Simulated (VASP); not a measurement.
# LaPd3 (Pm-3m) in VASP: a series of runs

One crystal, LaPd3, is run at these levels: r2SCAN; tasks: single point.

Program: VASP 6.6.1. These are calculated values, not measurements. Logs are shortened: lines on timing, memory, paths and dates and some standing lists are left out, and cuts for length are marked.

## (1) Starting point

The structure is cubic, space group Pm-3m (No. 221). The conventional cell has a = 4.203 Å, b = 4.203 Å, c = 4.203 Å, α = 90.00°, β = 90.00°, γ = 90.00°. Around La (site symmetry m-3m) lie 12 Pd at 2.97 Å. Around Pd (site symmetry 4/mmm) lie 4 La at 2.97 Å and 8 Pd at 2.97 Å.

## (2) Single point, r2SCAN

POSCAR

```
LaPd3
1.0
    4.2031346651      0.0000000000      0.0000000000
    0.0000000000      4.2031346651      0.0000000000
    0.0000000000      0.0000000000      4.2031346651
La Pd
1 3
Direct
    0.0000000000      0.0000000000      0.0000000000
    0.0000000000      0.5000000000      0.5000000000
    0.5000000000      0.0000000000      0.5000000000
    0.5000000000      0.5000000000      0.0000000000
```

INCAR.step1

```
SYSTEM = LaPd3
PREC = Accurate ; ENCUT = 520
ISMEAR = -1 ; SIGMA = 0.1
LREAL = .False. ; LASPH = .True.
NELM = 60 ; NBANDS = 28
GGA = PE ; ALGO = Normal
EDIFF = 1E-4 ; LWAVE = .True.
LCHARG = .False.
```

INCAR.step2

```
SYSTEM = LaPd3
PREC = Accurate ; ENCUT = 520
EDIFF = 1E-6 ; ISMEAR = -1
SIGMA = 0.1 ; LREAL = .False.
LASPH = .True. ; NELM = 60
ALGO = Normal ; ISIF = 2
LWAVE = .False. ; LCHARG = .False.
METAGGA = R2SCAN ; LMIXTAU = .True.
NBANDS = 28 ; ISTART = 1
```

KPOINTS

```
Automatic mesh
0
Gamma
  8 8 8
  0 0 0
```

Potentials or basis: VASP PAW PBE potentials, release 64 (La, Pd).

Launch:

```
$ cat potpaw_PBE.64/La/POTCAR potpaw_PBE.64/Pd/POTCAR > POTCAR
$ cp INCAR.step1 INCAR
$ mpirun -np 1 vasp_std > vasp.out
$ cp INCAR.step2 INCAR
$ mpirun -np 1 vasp_std > vasp.out
```

OUTCAR:

```text
SYSTEM = LaPd3
   PREC = Accurate
   ENCUT = 520
   EDIFF = 1E-6
   ISMEAR = -1
   LREAL = .False.
   LASPH = .True.
   NELM = 60
   ISIF = 2
   METAGGA = R2SCAN
   ISTART = 1

 ion  position               nearest neighbor table
   1  0.000  0.000  0.000-   2 2.97   3 2.97   4 2.97   2 2.97   3 2.97   2 2.97   4 2.97   2 2.97
                             3 2.97   4 2.97   3 2.97   4 2.97
   2  0.000  0.500  0.500-   1 2.97   3 2.97   4 2.97   1 2.97   4 2.97   1 2.97   3 2.97   1 2.97
                             3 2.97   4 2.97   4 2.97   3 2.97
   3  0.500  0.000  0.500-   1 2.97   2 2.97   4 2.97   1 2.97   4 2.97   2 2.97   4 2.97   4 2.97
                             1 2.97   2 2.97   1 2.97   2 2.97
   4  0.500  0.500  0.000-   1 2.97   2 2.97   3 2.97   2 2.97   3 2.97   1 2.97   3 2.97   3 2.97
                             1 2.97   2 2.97   2 2.97   1 2.97

  LATTYP: Found a simple cubic cell.
 ALAT       =     4.2031346651

  Lattice vectors:

 A1 = (   4.2031346651,   0.0000000000,   0.0000000000)
 A2 = (   0.0000000000,   4.2031346651,   0.0000000000)
 A3 = (   0.0000000000,   0.0000000000,   4.2031346651)

Analysis of symmetry for initial positions (statically):
=====================================================================
 Subroutine PRICEL returns:
 Original cell was already a primitive cell.

 Routine SETGRP: Setting up the symmetry group for a
 simple cubic supercell.

 Subroutine GETGRP returns: Found 48 space group operations
 (whereof 48 operations were pure point group operations)
 out of a pool of 48 trial point group operations.

The static configuration has the point symmetry O_h .

Analysis of symmetry for dynamics (positions and initial velocities):
=====================================================================
 Subroutine PRICEL returns:
 Original cell was already a primitive cell.

 Routine SETGRP: Setting up the symmetry group for a
 simple cubic supercell.

 Subroutine GETGRP returns: Found 48 space group operations
 (whereof 48 operations were pure point group operations)
 out of a pool of 48 trial point group operations.

The dynamic configuration has the point symmetry O_h .

 Subroutine INISYM returns: Found 48 space group operations
 (whereof 48 operations are pure point group operations),
 and found     1 'primitive' translations

----------------------------------------------------------------------------------------

                                     Primitive cell

  volume of cell :      74.2540

[... 88 lines left out ...]
   LSORBIT =      F    spin-orbit coupling
   LASPH  =      T    aspherical Exc in radial PAW
   ENCUT  =  520.0 eV  38.22 Ry    6.18 a.u.   7.82  7.82  7.82*2*pi/ulx,y,z
   NELM   =     60;   NELMIN=  2; NELMDL=  0     # of ELM steps
   EDIFF  = 0.1E-05   stopping-criterion for ELM
   LREAL  =      F    real-space projection
   EDIFFG = 0.1E-04   stopping-criterion for IOM
   NSW    =      0    number of steps for IOM
   IBRION =     -1    ionic relax: 0-MD 1-quasi-New 2-CG
   NFREE  =      0    steps in history (QN), initial steepest desc. (CG)
   ISIF   =      2    stress and relaxation
   ISYM   =      2    0-nonsym 1-usesym 2-fastsym
   POTIM  = 0.5000    time-step for ionic-motion
   TEBEG  =    0.0;   TEEND  =   0.0 temperature during run
   PSTRESS=    0.0 pullay stress
   NELECT =      41.0000    total number of electrons
   NUPDOWN=      -1.0000    fix difference up-down
   EMIN   =  10.00;   EMAX   =-10.00  energy-range for DOS
   EFERMI =   0.00;   METHOD = LEGACY
   ISMEAR =    -1;   SIGMA  =   0.10  broadening in eV -4-tet -1-fermi 0-gaus
   EFERMI_NEDOS =   21; number of points for ismear=-14 and -15
   IALGO  =     38    algorithm
   IMIX   =      4    mixing-type and parameters
     AMIX     =   0.40;   BMIX     =  1.00
     AMIX_MAG =   1.60;   BMIX_MAG =  1.00
  volume/ion in A,a.u.               =      18.56       125.27
  Fermi-wavevector in a.u.,A,eV,Ry     =   1.343062  2.538020 24.542410  1.803816
  Thomas-Fermi vector in A             =   2.471166
   LORBIT       =      0    0 simple, 1 ext, 2 COOP (PROOUT), +10 PAW based schemes
   METAGGA = R2SCAN    functional components
   LHFCALC =     F    Hartree Fock is set to
   AEXX    =    0.0000 exact exchange contribution
   IVDW    =     0    specifies the selected vdW correction
   LEPSILON=     F    determine dielectric tensor
   LRPA    =     F    only Hartree local field effects (RPA)
 non-spin polarized calculation
  energy-cutoff  :      520.00
  volume of cell :       74.25
 maximum number of plane-waves:      2021
 NGX is ok and might be reduce to    32
   NGX = 15   NGY = 15   NGZ = 15

 number of electron      41.0000013 magnetization

 Free energy of the ion-electron system (eV)
  ---------------------------------------------------
  ext. energy  EPLUGINS =         0.00000000
  ---------------------------------------------------
  free energy    TOTEN  =      -101.94444966 eV

  energy without entropy =     -101.91602584  energy(sigma->0) =     -101.93023775

 E-fermi :   9.6172     XC(G=0): -12.8901

 val. band max:        9.5772416329   @ k =   0.5000   0.5000   0.1250
 cond. band min:       9.6485464864   @ k =   0.5000   0.2500   0.2500
 fundamental gap:      0.0713048536
 Fermi energy:         9.6172363070

 k-point     1 :       0.0000    0.0000    0.0000
  band No.  band energies     occupation
      1     -23.2836      2.00000
      2      -6.6090      2.00000
      3      -6.6090      2.00000
      4      -6.6090      2.00000
      5       4.0166      2.00000
      6       4.6290      2.00000
[... 733 lines left out ...]
     27      13.1908      0.00000
     28      13.3164      0.00000

 [... further k-points ...]
[... 5 lines left out ...]
  --------------------------------------------------------------------------------------
  -------------------------------------------------------------------------------------
  Total        0.0066772      0.0066772      0.0066772      0.0000000      0.0000000     -0.0000000
  in kB        0.1440743      0.1440743      0.1440743      0.0000000      0.0000000     -0.0000000
  external PRESSURE =       0.1440743 kB  Pullay stress =       0.0000000 kB

 VOLUME and BASIS-vectors are now :
 -----------------------------------------------------------------------------
  energy-cutoff  :      520.00
  volume of cell :       74.25
      direct lattice vectors                 reciprocal lattice vectors
     4.203134665  0.000000000  0.000000000     0.237917669  0.000000000  0.000000000
     0.000000000  4.203134665  0.000000000     0.000000000  0.237917669  0.000000000
     0.000000000  0.000000000  4.203134665     0.000000000  0.000000000  0.237917669

 POSITION                                       TOTAL-FORCE (eV/Angst)
 -----------------------------------------------------------------------------------
      0.00000      0.00000      0.00000         0.000000      0.000000      0.000000
      0.00000      2.10157      2.10157         0.000000      0.000000      0.000000
      2.10157      0.00000      2.10157         0.000000      0.000000      0.000000
      2.10157      2.10157      0.00000         0.000000      0.000000      0.000000
 -----------------------------------------------------------------------------------
    total drift:                                0.000000     -0.000000     -0.000000

  FREE ENERGIE OF THE ION-ELECTRON SYSTEM (eV)
  ---------------------------------------------------
  free  energy   TOTEN  =      -101.9444496624 eV

  energy  without entropy=     -101.9160258357  energy(sigma->0) =     -101.93023775
```

OUTCAR.step1:

```text
SYSTEM = LaPd3
   PREC = Accurate
   ENCUT = 520
   ISMEAR = -1
   LREAL = .False.
   LASPH = .True.
[... 977 lines left out ...]
      0.00000      2.10157      2.10157         0.000000      0.000000      0.000000
      2.10157      0.00000      2.10157         0.000000      0.000000      0.000000
      2.10157      2.10157      0.00000         0.000000      0.000000      0.000000
 -----------------------------------------------------------------------------------
    total drift:                                0.000000     -0.000000     -0.000000

  FREE ENERGIE OF THE ION-ELECTRON SYSTEM (eV)
  ---------------------------------------------------
  free  energy   TOTEN  =       -23.7473315174 eV

  energy  without entropy=      -23.7154209878  energy(sigma->0) =      -23.73137625
```

OSZICAR.step1:

```text
N       E                     dE             d eps       ncg     rms          rms(c)
DAV:   1     0.321591671790E+03    0.32159E+03   -0.17315E+04  2136   0.214E+03
DAV:   2     0.287483235858E+02   -0.29284E+03   -0.27018E+03  2232   0.353E+02
DAV:   3    -0.210732051046E+02   -0.49822E+02   -0.45001E+02  2712   0.125E+02
DAV:   4    -0.249277948075E+02   -0.38546E+01   -0.37822E+01  3464   0.427E+01
DAV:   5    -0.250721508006E+02   -0.14436E+00   -0.14315E+00  2964   0.583E+00    0.111E+01
DAV:   6    -0.243323894700E+02    0.73976E+00   -0.20651E+01  3424   0.371E+01    0.591E+00
DAV:   7    -0.237816830118E+02    0.55071E+00   -0.35060E+00  3112   0.165E+01    0.280E+00
DAV:   8    -0.237553165643E+02    0.26366E-01   -0.50969E-01  3476   0.556E+00    0.141E+00
DAV:   9    -0.237460300386E+02    0.92865E-02   -0.59896E-02  2804   0.190E+00    0.260E-01
DAV:  10    -0.237468044001E+02   -0.77436E-03   -0.13225E-02  3436   0.112E+00    0.107E-01
DAV:  11    -0.237473351388E+02   -0.53074E-03   -0.19135E-03  3252   0.212E-01    0.109E-01
DAV:  12    -0.237473315174E+02    0.36214E-05   -0.66567E-05  1908   0.403E-02
   1 F= -.23747332E+02 E0= -.23731376E+02  d E =-.319105E-01
```

Wall time 81 s (1 thread of Intel Xeon 6975P-C (Granite Rapids), shared host); peak memory 0.23 GiB.

Results:

```yaml
Free_energy: -101.9444 eV
Pressure: 0.0 GPa
Band_gap_on_the_k_mesh: none (metal or under the smearing width)
```

Levels at points of the mesh, in eV from the Fermi level:
```tsv
k point	band 17	band 18	band 19	band 20	band 21	band 22	band 23	band 24
(0.00, 0.00, 0.00)	-0.92	-0.43	-0.43	-0.43	2.88	2.88	2.88	3.27
(0.50, 0.00, 0.00)	-1.97	-1.48	-1.34	-1.25	-0.43	2.12	2.12	2.72
(0.50, 0.50, 0.00)	-2.14	-1.94	-1.94	-1.58	-0.53	2.16	2.16	3.08
(0.50, 0.50, 0.50)	-0.75	-0.75	-0.75	0.43	2.34	2.34	2.34	2.84
```

Caveat: the PAW data sets were made with another functional, which shifts forces and pressure a little. The run has no spin-orbit coupling, so splittings on La are missing.

## (3) Single point, r2SCAN

POSCAR

```
LaPd3
1.0
    4.2031346700      0.0000000000      0.0000000000
    0.0000000000      4.2031346700      0.0000000000
    0.0000000000      0.0000000000      4.2031346700
La Pd
1 3
Direct
    0.0000000000      0.0000000000      0.0000000000
    0.0000000000      0.5000000000      0.5000000000
    0.5000000000      0.0000000000      0.5000000000
    0.5000000000      0.5000000000      0.0000000000
```

INCAR.step1

```
PREC = Accurate ; ENCUT = 520
ISMEAR = -1 ; SIGMA = 0.1
LREAL = False ; LASPH = True
NELM = 60 ; NBANDS = 28
GGA = PE ; ALGO = Normal
EDIFF = 1E-4 ; LWAVE = True
LCHARG = False
```

INCAR.step2

```
PREC = Accurate ; ENCUT = 520
EDIFF = 1E-6 ; ISMEAR = -1
SIGMA = 0.1 ; LREAL = False
LASPH = True ; NELM = 60
ALGO = Normal ; ISIF = 2
LWAVE = False ; LCHARG = False
METAGGA = R2SCAN ; LMIXTAU = True
NBANDS = 28 ; ISTART = 1
```

KPOINTS

```
Automatic mesh
0
Gamma
  8 8 8
```

Potentials or basis: VASP PAW PBE potentials, release 64 (La, Pd).

Launch:

```
$ cat potpaw_PBE.64/La/POTCAR potpaw_PBE.64/Pd/POTCAR > POTCAR
$ cp INCAR.step1 INCAR
$ mpirun -np 1 vasp_std > vasp.out
$ cp INCAR.step2 INCAR
$ mpirun -np 1 vasp_std > vasp.out
```

Run time: 79 s. Hardware: 1 thread of Intel Xeon 6975P-C (Granite Rapids), shared host; peak memory 0.23 GiB.

Results (log left out):

```yaml
Free_energy: -101.9444 eV
Pressure: 0.0 GPa
Band_gap_on_the_k_mesh: none (metal or under the smearing width)
```

Levels at points of the mesh, in eV from the Fermi level:
| k point | band 17 | band 18 | band 19 | band 20 | band 21 | band 22 | band 23 | band 24 |
| --- | --- | --- | --- | --- | --- | --- | --- | --- |
| (0.00, 0.00, 0.00) | -0.92 | -0.43 | -0.43 | -0.43 | 2.88 | 2.88 | 2.88 | 3.27 |
| (0.50, 0.00, 0.00) | -1.97 | -1.48 | -1.34 | -1.25 | -0.43 | 2.12 | 2.12 | 2.72 |
| (0.50, 0.50, 0.00) | -2.14 | -1.94 | -1.94 | -1.58 | -0.53 | 2.16 | 2.16 | 3.08 |
| (0.50, 0.50, 0.50) | -0.75 | -0.75 | -0.75 | 0.43 | 2.34 | 2.34 | 2.34 | 2.84 |

Caveat: the PAW data sets were made with another functional, which shifts forces and pressure a little. Spin-orbit coupling is left out, which matters for the levels of La.

[end of part 1 of 2]
